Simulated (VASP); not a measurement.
A calculation with VASP 6.6.1 of KFeN (native input, structure from a POSCAR):

Contents of INCAR:

```
SYSTEM = KFeN
PREC = Accurate
ENCUT = 520
EDIFF = 1E-7
ISMEAR = 0
SIGMA = 0.05
LREAL = .False.
LASPH = .True.
NELM = 120
ALGO = Normal
ISIF = 2
LWAVE = .False.
LCHARG = .False.
ISPIN = 2
MAGMOM = 3 0 0
LORBIT = 11
LMAXMIX = 4
GGA = RP
NBANDS = 22
```

Contents of KPOINTS:

```
Automatic mesh
0
Gamma
  10 10 10
  0 0 0
```

Contents of POSCAR:

```
KFeN
1.0
    1.5408392697      0.8896039671      5.5102646925
   -1.5408392697      0.8896039671      5.5102646925
    0.0000000000     -1.7792079342      5.5102646925
Fe K N
1 1 1
Direct
    0.5358186700      0.5358186700      0.5358186700
    0.0289740000      0.0289740000      0.0289740000
    0.2272630000      0.2272630000      0.2272630000
```

Potentials or basis: VASP PAW PBE potentials, release 64 (Fe, K_sv, N).

Command:

```console
$ cat potpaw_PBE.64/Fe/POTCAR potpaw_PBE.64/K_sv/POTCAR potpaw_PBE.64/N/POTCAR > POTCAR
$ mpirun -np 1 vasp_std > vasp.out
```

The cell comes from a database or a generator and needn't be the stable form of this composition.

Task: Write the same calculation in another form: ASE script, structure typed inline.

Result: As run:

run.py

```python
from ase import Atoms
from ase.calculators.vasp import Vasp
from ase.dft.bandgap import bandgap

atoms = Atoms(
    ['Fe', 'K', 'N'],
    cell=[[1.5408392697, 0.8896039671, 5.5102646925], [-1.5408392697, 0.8896039671, 5.5102646925], [0.0, -1.7792079342, 5.5102646925]],
    scaled_positions=[[0.53581867, 0.53581867, 0.53581867], [0.028974, 0.028974, 0.028974], [0.227263, 0.227263, 0.227263]],
    pbc=True,
)
atoms.set_initial_magnetic_moments([3.0, 0.0, 0.0])
calc = Vasp(
    directory='calc',
    xc='rpbe',
    pp='PBE',
    setups='recommended',
    prec='Accurate',
    encut=520,
    ediff=1e-06,
    ismear=0,
    sigma=0.05,
    lreal=False,
    lasph=True,
    nelm=150,
    algo='Fast',
    isif=2,
    lwave=False,
    lcharg=True,
    ispin=2,
    lorbit=11,
    lmaxmix=4,
    lelf=True,
    lvhar=True,
    kpts=[10, 10, 10],
    gamma=True,
)
atoms.calc = calc

print('energy (eV):', atoms.get_potential_energy())
print('free energy (eV):', atoms.get_potential_energy(force_consistent=True))
print('forces (eV/A):')
print(atoms.get_forces())
print('stress (eV/A^3, Voigt):', atoms.get_stress())
print('Fermi level (eV):', calc.get_fermi_level())
print('moment (muB):', atoms.get_magnetic_moment())
print('site moments (muB):', atoms.get_magnetic_moments())
gap, top, bottom = bandgap(calc)
print('band gap (eV):', gap, 'from (spin, k, band)', top, 'to', bottom)
```

Potentials or basis: VASP PAW PBE potentials, release 64 (Fe, K_sv, N).

Run with:

```sh
$ python run.py
```

Both were run:

|  | native input, structure from a POSCAR | ASE script, structure typed inline |
| --- | --- | --- |
| Pressure | 3.7 GPa | 3.7 GPa |
| Largest force | 0.168 eV/Å | 0.165 eV/Å |
| Band gap on the k mesh | 0.45 eV, indirect (least direct gap 0.89 eV) | 0.45 eV, indirect (least direct gap 0.89 eV) |
| Net moment | 0.00 μB per cell | 0.00 μB per cell |
| Valence electrons inside the program's atomic spheres | Fe 7.54; K 7.68; N 3.67 | Fe 7.54; K 7.68; N 3.67 |

Keys that steer only the numerical path or the files written may differ.

Caveat: the starting moments collapsed, and a magnetic state may lie lower; the PAW data sets were made with another functional, which shifts forces and pressure a little.

Run times: of two timed runs behind this (RPBE single point; inputs of 3 atoms), the shorter needed 13 min of wall time and the longer 18 min, on one MPI rank of Intel Xeon Platinum 8488C (Sapphire Rapids). The hosts were shared with other jobs, which can slow a run.
